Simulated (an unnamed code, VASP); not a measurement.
# Cross-check of ZrS2 between VASP and the unnamed code

One calculation is typed for both programs; each brings its own data sets. How far apart do they land? The cell is taken from a series of runs on this material, whose earlier steps may have relaxed, scaled, displaced or heated it; both programs get it as it stands.

Calculated with the unnamed code; plane waves, with VASP 6.6.1 beside it; PBE.

## (1) Starting point

It takes space group P-3m1 (No. 164, trigonal). Conventional cell: a = 3.686 Å, b = 3.686 Å, c = 6.758 Å, α = 90.00°, β = 90.00°, γ = 120.00°. Nearest to Zr lie 6 S at 2.57 Å. Nearest to S lie 3 Zr at 2.57 Å. Farther neighbours and most contacts between anions are not listed.

Structure file:

```xyz
3
Lattice="3.6856 0.0000 0.0000 -1.8428 3.1918 0.0000 0.0000 0.0000 6.7580" Properties=species:S:1:pos:R:3 pbc="T T T"
Zr    0.0000    0.0000    0.0000
S     1.8428    1.0639    5.3099
S     0.0000    2.1279    1.4481
```

## (2) VASP: zone-centre phonons, PBE

Second derivatives magnify differences that forces hide, and they need a tight electronic threshold.

Lines of VASP's logs that name or quote its potential files are left out.

Contents of INCAR:

```
SYSTEM = ZrS2
PREC = Accurate
ENCUT = 500
EDIFF = 1E-08
NELM = 120
ISMEAR = 0
SIGMA = 0.01
LREAL = .FALSE.
ALGO = Normal
GGA = PE
NBANDS = 18
LASPH = .TRUE.
LORBIT = 11
LWAVE = .FALSE.
LCHARG = .FALSE.
ISIF = 2
IBRION = 8
GGA_COMPAT = .FALSE.
EFERMI = MIDGAP
KPAR = 2
```

Contents of POSCAR:

```
ZrS2
1.0
    3.6855567134      0.0000000000      0.0000000000
   -1.8427783567      3.1917857409      0.0000000000
    0.0000000000      0.0000000000      6.7579650487
Zr S
1 2
Direct
    0.0000000000      0.0000000000      0.0000000000
    0.6666666667      0.3333333333      0.7857230987
    0.3333333333      0.6666666667      0.2142769013
```

Contents of KPOINTS:

```
Automatic mesh
0
Gamma
9 9 4
0 0 0
```

The projector-augmented-wave data sets are Zr_sv and S (PBE family, release 64).

The run is started by

```
mpirun -np 2 vasp_std
```

Numbers of over 12 decimals in the logs are rounded to 6 here.

What it wrote:

```text
[banner, memory and clock lines left out]
running    2 mpi-ranks, on    1 nodes
 distrk:  each k-point on    1 cores,    2 groups
 distr:  one band on    1 cores,    1 groups

 POSCAR found type information on POSCAR ZrS
 POSCAR found :  2 types and       3 ions
 LDA part: xc-table for (Slater+PW92), standard interpolation
 POSCAR, INCAR and KPOINTS ok, starting setup
 FFT: planning ... GRIDC
 FFT: planning ... GRID_SOFT
 FFT: planning ... GRID
 WAVECAR not read
 entering main loop
       N       E                     dE             d eps       ncg     rms          rms(c)
DAV:   1     0.172206083844E+03    0.17221E+03   -0.11461E+04  1548   0.117E+03
DAV:   2    -0.127931244786E+02   -0.18500E+03   -0.18112E+03  1982   0.280E+02
DAV:   3    -0.233891244377E+02   -0.10596E+02   -0.10557E+02  2600   0.630E+01
DAV:   4    -0.236279298628E+02   -0.23881E+00   -0.23860E+00  2248   0.843E+00
DAV:   5    -0.236350669855E+02   -0.71371E-02   -0.71356E-02  2382   0.120E+00    0.156E+01
DAV:   6    -0.214891883934E+02    0.21459E+01   -0.68223E+00  1740   0.148E+01    0.765E+00
DAV:   7    -0.214384745466E+02    0.50714E-01   -0.60040E-01  2394   0.426E+00    0.379E+00
DAV:   8    -0.214416924030E+02   -0.32179E-02   -0.91501E-02  1918   0.189E+00    0.517E-01
DAV:   9    -0.214418799921E+02   -0.18759E-03   -0.12164E-02  1948   0.672E-01    0.522E-01
DAV:  10    -0.214420862374E+02   -0.20625E-03   -0.15402E-03  1912   0.270E-01    0.164E-01
DAV:  11    -0.214421395155E+02   -0.53278E-04   -0.15962E-04  1900   0.805E-02    0.592E-02
DAV:  12    -0.214421753112E+02   -0.35796E-04   -0.76247E-05  1678   0.552E-02    0.349E-02
DAV:  13    -0.214421777009E+02   -0.23897E-05   -0.19210E-06  2284   0.877E-03    0.150E-02
DAV:  14    -0.214421790866E+02   -0.13857E-05   -0.28257E-06  1682   0.121E-02    0.120E-03
DAV:  15    -0.214421791054E+02   -0.18780E-07   -0.12474E-07  2204   0.210E-03    0.940E-04
DAV:  16    -0.214421791777E+02   -0.72326E-07   -0.84286E-09  1256   0.722E-04    0.527E-04
DAV:  17    -0.214421791926E+02   -0.14846E-07   -0.47661E-09  1146   0.488E-04    0.337E-04
DAV:  18    -0.214421791926E+02   -0.62300E-10   -0.99838E-10   994   0.201E-04
   1 F= -.21442179E+02 E0= -.21442179E+02  d E =0.000000E+00
 Linear response reoptimize wavefunctions to high precision
DAV:   1    -0.214421791934E+02   -0.76125E-09   -0.17513E-10  1072   0.104E-04
DAV:   2    -0.214421791934E+02   -0.10004E-10   -0.44036E-11   960   0.430E-05
 Linear response DOF=           4
 Linear response progress:
  Degree of freedom:   1/  4
       N       E                     dE             d eps       ncg     rms          rms(c)
RMM:   1    -0.724888106694E+00   -0.72489E+00    0.29273E+00  3905   0.144E+01
RMM:   2    -0.673737551558E+00    0.51151E-01   -0.18952E-01  5397   0.270E+00    0.222E-01
RMM:   3    -0.675610990353E+00   -0.18734E-02   -0.37962E-02  6442   0.852E-01    0.966E-02
RMM:   4    -0.678074730954E+00   -0.24637E-02   -0.99323E-03  8018   0.315E-01    0.604E-02
RMM:   5    -0.678407555764E+00   -0.33282E-03   -0.46749E-04  8051   0.953E-02    0.254E-02
RMM:   6    -0.678389665504E+00    0.17890E-04   -0.12092E-04  7987   0.508E-02    0.476E-03
RMM:   7    -0.678361525830E+00    0.28140E-04   -0.40027E-05  8491   0.261E-02    0.193E-03
RMM:   8    -0.678374418714E+00   -0.12893E-04   -0.19357E-05  8810   0.154E-02    0.123E-03
RMM:   9    -0.678386773186E+00   -0.12354E-04   -0.15199E-05  8692   0.104E-02    0.218E-04
RMM:  10    -0.678388509511E+00   -0.17363E-05   -0.10316E-05  9057   0.737E-03    0.211E-04
RMM:  11    -0.678389874575E+00   -0.13651E-05   -0.83492E-06  9124   0.566E-03    0.256E-04
RMM:  12    -0.678387410068E+00    0.24645E-05   -0.64332E-06  8671   0.462E-03    0.406E-04
RMM:  13    -0.678390852025E+00   -0.34420E-05   -0.52215E-06  8299   0.388E-03    0.288E-04
RMM:  14    -0.678398449516E+00   -0.75975E-05   -0.46419E-06  8165   0.347E-03    0.983E-05
[...]
RMM:  29    -0.678408493579E+00   -0.98048E-06   -0.46587E-07  8624   0.625E-04    0.143E-05
RMM:  30    -0.678408306875E+00    0.18670E-06   -0.41069E-07  7982   0.552E-04    0.291E-05
RMM:  31    -0.678408363831E+00   -0.56956E-07   -0.41006E-07  8589   0.506E-04    0.335E-05
RMM:  32    -0.678408376883E+00   -0.13052E-07   -0.33886E-07  8228   0.467E-04    0.391E-05
RMM:  33    -0.678408435223E+00   -0.58340E-07   -0.29698E-07  8319   0.434E-04    0.434E-05
RMM:  34    -0.678408471927E+00   -0.36704E-07   -0.26533E-07  8270   0.403E-04    0.474E-05
RMM:  35    -0.678408465326E+00    0.66009E-08   -0.24524E-07  7364   0.375E-04    0.534E-05
RMM:  36    -0.678408765273E+00   -0.29995E-06   -0.18104E-07  9234   0.359E-04    0.458E-05
 first order change of Fermi-energy   0.75791E-04
 force on displaced ion       1 direction 1 :  -2.901   0.000   0.000
 Linear response progress:
  Degree of freedom:   2/  4
       N       E                     dE             d eps       ncg     rms          rms(c)
RMM:   1    -0.817142319637E+00   -0.81714E+00    0.30211E+00  1750   0.147E+01
RMM:   2    -0.770640204886E+00    0.46502E-01   -0.15724E-01  2464   0.240E+00    0.235E-01
RMM:   3    -0.772826093641E+00   -0.21859E-02   -0.40588E-02  3057   0.756E-01    0.109E-01
RMM:   4    -0.776164230104E+00   -0.33381E-02   -0.13173E-02  3522   0.285E-01    0.913E-02
RMM:   5    -0.776519775261E+00   -0.35555E-03   -0.23049E-04  3572   0.687E-02    0.553E-02
RMM:   6    -0.776680064953E+00   -0.16029E-03   -0.91571E-05  3148   0.510E-02    0.875E-03
RMM:   7    -0.776662752757E+00    0.17312E-04   -0.23606E-05  3806   0.203E-02    0.275E-03
RMM:   8    -0.776659104933E+00    0.36478E-05   -0.13923E-05  3939   0.112E-02    0.239E-03
RMM:   9    -0.776666422179E+00   -0.73172E-05   -0.20380E-05  3735   0.635E-03    0.102E-03
RMM:  10    -0.776666324197E+00    0.97982E-07   -0.50940E-05  3971   0.409E-03    0.442E-04
RMM:  11    -0.776661871290E+00    0.44529E-05   -0.43196E-05  4002   0.289E-03    0.135E-04
RMM:  12    -0.776661191888E+00    0.67940E-06   -0.29287E-05  3968   0.219E-03    0.110E-04
RMM:  13    -0.776660863802E+00    0.32809E-06   -0.26856E-05  3942   0.171E-03    0.607E-05
RMM:  14    -0.776661533675E+00   -0.66987E-06   -0.18615E-05  3981   0.142E-03    0.163E-04
[...]
RMM:  39    -0.776655271656E+00   -0.67556E-08   -0.15001E-06  3064   0.156E-04    0.243E-05
RMM:  40    -0.776655287794E+00   -0.16137E-07   -0.97769E-07  2808   0.149E-04    0.271E-05
RMM:  41    -0.776655290266E+00   -0.24727E-08   -0.14568E-06  3215   0.144E-04    0.305E-05
RMM:  42    -0.776655291602E+00   -0.13354E-08   -0.90038E-07  2588   0.138E-04    0.323E-05
RMM:  43    -0.776655306582E+00   -0.14980E-07   -0.13857E-06  3239   0.133E-04    0.356E-05
RMM:  44    -0.776655315048E+00   -0.84666E-08   -0.80953E-07  2565   0.129E-04    0.375E-05
RMM:  45    -0.776655311664E+00    0.33844E-08   -0.13339E-06  2622   0.125E-04    0.392E-05
RMM:  46    -0.776655303073E+00    0.85913E-08   -0.85161E-07  2739   0.121E-04    0.396E-05
 first order change of Fermi-energy   0.24275E-04
 force on displaced ion       1 direction 3 :  -0.000  -0.000 -14.174
 Linear response progress:
  Degree of freedom:   3/  4
       N       E                     dE             d eps       ncg     rms          rms(c)
RMM:   1    -0.117543658340E+00   -0.11754E+00   -0.12120E-01 15142   0.175E+00
RMM:   2    -0.104718088731E+00    0.12826E-01   -0.12336E-02 11842   0.540E-01    0.128E-01
RMM:   3    -0.105303407745E+00   -0.58532E-03   -0.11980E-03 12216   0.171E-01    0.642E-02
RMM:   4    -0.105972467142E+00   -0.66906E-03   -0.42994E-04 12163   0.957E-02    0.193E-02
RMM:   5    -0.106009215335E+00   -0.36748E-04   -0.13321E-04 13945   0.391E-02    0.134E-02
RMM:   6    -0.106028008987E+00   -0.18794E-04   -0.28656E-05 13786   0.168E-02    0.406E-03
RMM:   7    -0.106048615907E+00   -0.20607E-04   -0.16118E-05 14008   0.749E-03    0.212E-03
RMM:   8    -0.106058943851E+00   -0.10328E-04    0.33095E-06 14676   0.385E-03    0.777E-04
RMM:   9    -0.106054285446E+00    0.46584E-05   -0.31817E-06 14909   0.173E-03    0.383E-04
RMM:  10    -0.106056277186E+00   -0.19917E-05   -0.68993E-06 14896   0.934E-04    0.118E-04
RMM:  11    -0.106056418399E+00   -0.14121E-06    0.58004E-07 15554   0.491E-04    0.637E-05
RMM:  12    -0.106056482428E+00   -0.64029E-07   -0.15000E-06 15343   0.266E-04    0.275E-05
RMM:  13    -0.106056488615E+00   -0.61876E-08   -0.25620E-07 15753   0.167E-04    0.112E-05
RMM:  14    -0.106056534719E+00   -0.46104E-07   -0.40224E-07 15615   0.119E-04    0.229E-06
RMM:  15    -0.106056543466E+00   -0.87465E-08   -0.23125E-08 15568   0.960E-05    0.133E-06
 first order change of Fermi-energy  -0.84305E-01
 force on displaced ion       2 direction 1 :  -4.200  -0.000  -0.001
 Linear response progress:
  Degree of freedom:   4/  4
       N       E                     dE             d eps       ncg     rms          rms(c)
RMM:   1    -0.139091200086E+00   -0.13909E+00   -0.10490E-01  3907   0.172E+00
RMM:   2    -0.126565011937E+00    0.12526E-01   -0.11686E-02  3002   0.509E-01    0.213E-01
RMM:   3    -0.126841147620E+00   -0.27614E-03   -0.96470E-04  2931   0.157E-01    0.125E-01
RMM:   4    -0.127069144951E+00   -0.22800E-03   -0.23633E-04  3224   0.678E-02    0.559E-02
RMM:   5    -0.127210684098E+00   -0.14154E-03   -0.68563E-05  3398   0.360E-02    0.138E-02
RMM:   6    -0.127186455082E+00    0.24229E-04   -0.17706E-05  3549   0.157E-02    0.681E-03
RMM:   7    -0.127177097413E+00    0.93577E-05   -0.43133E-06  3531   0.747E-03    0.276E-03
RMM:   8    -0.127178986065E+00   -0.18887E-05   -0.11972E-05  3652   0.370E-03    0.800E-04
RMM:   9    -0.127180499639E+00   -0.15136E-05   -0.54729E-06  3757   0.178E-03    0.342E-04
RMM:  10    -0.127181412975E+00   -0.91334E-06    0.16579E-06  3559   0.104E-03    0.209E-04
RMM:  11    -0.127180762643E+00    0.65033E-06    0.97283E-07  3782   0.531E-04    0.576E-05
RMM:  12    -0.127180855239E+00   -0.92596E-07   -0.23766E-06  3812   0.308E-04    0.375E-05
RMM:  13    -0.127180766088E+00    0.89151E-07    0.63992E-07  3906   0.192E-04    0.278E-05
RMM:  14    -0.127180806191E+00   -0.40103E-07   -0.26351E-07  3809   0.138E-04    0.124E-05
RMM:  15    -0.127180828501E+00   -0.22310E-07   -0.29896E-07  3873   0.114E-04    0.824E-06
RMM:  16    -0.127180830345E+00   -0.18442E-08    0.14034E-06  3883   0.101E-04    0.360E-06
RMM:  17    -0.127180829672E+00    0.67307E-09   -0.11341E-07  3729   0.955E-05    0.146E-06
RMM:  18    -0.127180839147E+00   -0.94751E-08    0.15740E-06  3485   0.926E-05    0.680E-07
RMM:  19    -0.127180837161E+00    0.19860E-08    0.31206E-07  3230   0.916E-05    0.397E-07
RMM:  20    -0.127180837271E+00   -0.10996E-09    0.94210E-07  2731   0.909E-05    0.266E-07
RMM:  21    -0.127180824994E+00    0.12277E-07   -0.10945E-07  2704   0.908E-05    0.375E-07
RMM:  22    -0.127180839503E+00   -0.14509E-07    0.13477E-06  2639   0.907E-05    0.271E-07
RMM:  23    -0.127180834432E+00    0.50716E-08    0.42846E-08  2499   0.907E-05    0.191E-07
 first order change of Fermi-energy   0.16867E+00
 force on displaced ion       2 direction 3 :  -0.000   0.000  -9.006
 Linear response finished
```

Hardware: 2 MPI ranks of Intel Xeon 6975P-C (Granite Rapids), shared host.

From OUTCAR (step 2):

```text
ion  position               nearest neighbor table
   1  0.000  0.000  0.000-   2 2.57   3 2.57   2 2.57   3 2.57   2 2.57   3 2.57
   2  0.667  0.333  0.786-   1 2.57   1 2.57   1 2.57
   3  0.333  0.667  0.214-   1 2.57   1 2.57   1 2.57

  LATTYP: Found a hexagonal cell.
 ALAT       =     3.6855567134
 C/A-ratio  =     1.8336348004

 Subroutine GETGRP returns: Found 12 space group operations
 (whereof 12 operations were pure point group operations)

The static configuration has the point symmetry D_3d.

 Found     43 irreducible k-points:

   k-points           NKPTS =     43   k-points in BZ     NKDIM =     43   number of bands    NBANDS=     18

   dimension x,y,z NGX =    28 NGY =   28 NGZ =   50
   dimension x,y,z NGXF=    56 NGYF=   56 NGZF=  100

   ENCUT  =  500.0 eV  36.75 Ry    6.06 a.u.   6.72  6.72 12.32*2*pi/ulx,y,z

   NELECT =      24.0000    total number of electrons

 k-points in reciprocal lattice and weights: Automatic mesh
   0.00000000  0.00000000  0.00000000       0.003
   0.11111111  0.00000000  0.00000000       0.019
   0.22222222  0.00000000  0.00000000       0.019
   0.33333333  0.00000000  0.00000000       0.019
   0.44444444  0.00000000  0.00000000       0.019
   0.11111111  0.11111111  0.00000000       0.019
   0.22222222  0.11111111  0.00000000       0.037
   0.33333333  0.11111111  0.00000000       0.037
   0.44444444  0.11111111  0.00000000       0.019
[...]
0.33333333  0.22222222  0.50000000       0.037
   0.33333333  0.33333333  0.50000000       0.006

 average (electrostatic) potential at core
       1 -80.9452       2 -87.3522       3 -87.3522

  Total       -0.0211655     -0.0211655      0.0022459     -0.0000000      0.0000000      0.0000000
  in kB       -0.4265659     -0.4265659      0.0452632     -0.0000000      0.0000000      0.0000000
  external PRESSURE =      -0.2692895 kB  Pullay stress =       0.0000000 kB

  energy-cutoff  :      500.00
  volume of cell :       79.50
      direct lattice vectors                 reciprocal lattice vectors
     3.685556713  0.000000000  0.000000000     0.271329429  0.156652119  0.000000000
    -1.842778357  3.191785741  0.000000000     0.000000000  0.313304238  0.000000000
     0.000000000  0.000000000  6.757965049     0.000000000  0.000000000  0.147973538

 POSITION                                       TOTAL-FORCE (eV/Angst)
 -----------------------------------------------------------------------------------
      0.00000      0.00000      0.00000         0.000000     -0.000000      0.000000
      1.84278      1.06393      5.30989         0.000000     -0.000000     -0.008502
     -0.00000      2.12786      1.44808        -0.000000      0.000000      0.008502
 -----------------------------------------------------------------------------------
    total drift:                               -0.000000      0.000000      0.000000

 Eigenvectors and eigenvalues of the dynamical matrix
 ----------------------------------------------------

   1 f  =    9.590717 THz    60.260251 2PiTHz  319.911878 cm-1    39.664000 meV
             X         Y         Z           dx          dy          dz
      0.000000  0.000000  0.000000    -0.000000    0.000000   -0.642534
      1.842778  1.063929  5.309889    -0.000000    0.000000    0.541826
     -0.000000  2.127857  1.448076     0.000000    0.000000    0.541826

   2 f  =    9.125587 THz    57.337756 2PiTHz  304.396825 cm-1    37.740379 meV
             X         Y         Z           dx          dy          dz
      0.000000  0.000000  0.000000    -0.000000   -0.000000   -0.000000
      1.842778  1.063929  5.309889    -0.000000    0.000000    0.707107
     -0.000000  2.127857  1.448076     0.000000    0.000000   -0.707107

   3 f  =    7.278896 THz    45.734649 2PiTHz  242.797819 cm-1    30.103079 meV
             X         Y         Z           dx          dy          dz
      0.000000  0.000000  0.000000    -0.000000   -0.000000    0.000000
      1.842778  1.063929  5.309889     0.000008   -0.707107    0.000000
     -0.000000  2.127857  1.448076    -0.000008    0.707107    0.000000

   4 f  =    7.278896 THz    45.734649 2PiTHz  242.797819 cm-1    30.103079 meV
             X         Y         Z           dx          dy          dz
      0.000000  0.000000  0.000000    -0.000000   -0.000000   -0.000000
      1.842778  1.063929  5.309889     0.707107    0.000008    0.000000
     -0.000000  2.127857  1.448076    -0.707107   -0.000008   -0.000000

   5 f  =    4.337399 THz    27.252684 2PiTHz  144.680069 cm-1    17.938034 meV
             X         Y         Z           dx          dy          dz
      0.000000  0.000000  0.000000     0.000016   -0.642760    0.000000
      1.842778  1.063929  5.309889    -0.000013    0.541691   -0.000000
     -0.000000  2.127857  1.448076    -0.000013    0.541691    0.000000

   6 f  =    4.337399 THz    27.252684 2PiTHz  144.680069 cm-1    17.938034 meV
             X         Y         Z           dx          dy          dz
      0.000000  0.000000  0.000000    -0.642760   -0.000016    0.000000
      1.842778  1.063929  5.309889     0.541691    0.000013   -0.000000
     -0.000000  2.127857  1.448076     0.541691    0.000013    0.000000

   7 f/i=    0.000417 THz     0.002619 2PiTHz    0.013904 cm-1     0.001724 meV
             X         Y         Z           dx          dy          dz
      0.000000  0.000000  0.000000     0.000000    0.000000    0.766257
      1.842778  1.063929  5.309889     0.000000    0.000000    0.454340
     -0.000000  2.127857  1.448076     0.000000    0.000000    0.454340

   8 f/i=    0.001471 THz     0.009245 2PiTHz    0.049078 cm-1     0.006085 meV
             X         Y         Z           dx          dy          dz
      0.000000  0.000000  0.000000     0.065563    0.763257   -0.000000
      1.842778  1.063929  5.309889     0.038898    0.452833   -0.000000
     -0.000000  2.127857  1.448076     0.038898    0.452833   -0.000000

   9 f/i=    0.001471 THz     0.009245 2PiTHz    0.049078 cm-1     0.006085 meV
             X         Y         Z           dx          dy          dz
      0.000000  0.000000  0.000000    -0.763257    0.065563    0.000000
      1.842778  1.063929  5.309889    -0.452833    0.038898    0.000000
     -0.000000  2.127857  1.448076    -0.452833    0.038898    0.000000

 ELASTIC MODULI CONTR FROM IONIC RELAXATION (kBar)
 Direction    XX          YY          ZZ          XY          YZ          ZX
 --------------------------------------------------------------------------------
 XX        -389.0265   -268.3219   -546.3121      0.0000    196.0072     -0.0000
 YY        -268.3219   -389.0265   -546.3121      0.0000   -196.0072     -0.0000
 ZZ        -546.3121   -546.3121   -908.0632      0.0000      0.0000     -0.0000
 XY           0.0000      0.0000      0.0000    -60.3523      0.0000    175.9007
 YZ         196.0072   -196.0072      0.0000      0.0000   -636.5761     -0.0000
 ZX          -0.0000     -0.0000     -0.0000    175.9007     -0.0000   -512.6740
 --------------------------------------------------------------------------------
```

(Part 1 of 2 ends here.)

[Lines on the potential files, build, host, timing and source positions are cut from VASP's logs without a mark.]

[Logs are printed without paths, hosts, clocks, repeated set-up lines and the standing remarks that a program may print on its own settings, such as how far it seeks lower states.]

[Hosts, paths, dates, database ids (printed as entryN), source tags and the programs' standing remarks are cut or masked in the printed files.]

[VASP runs that did not converge can be left out without a line of their own.]
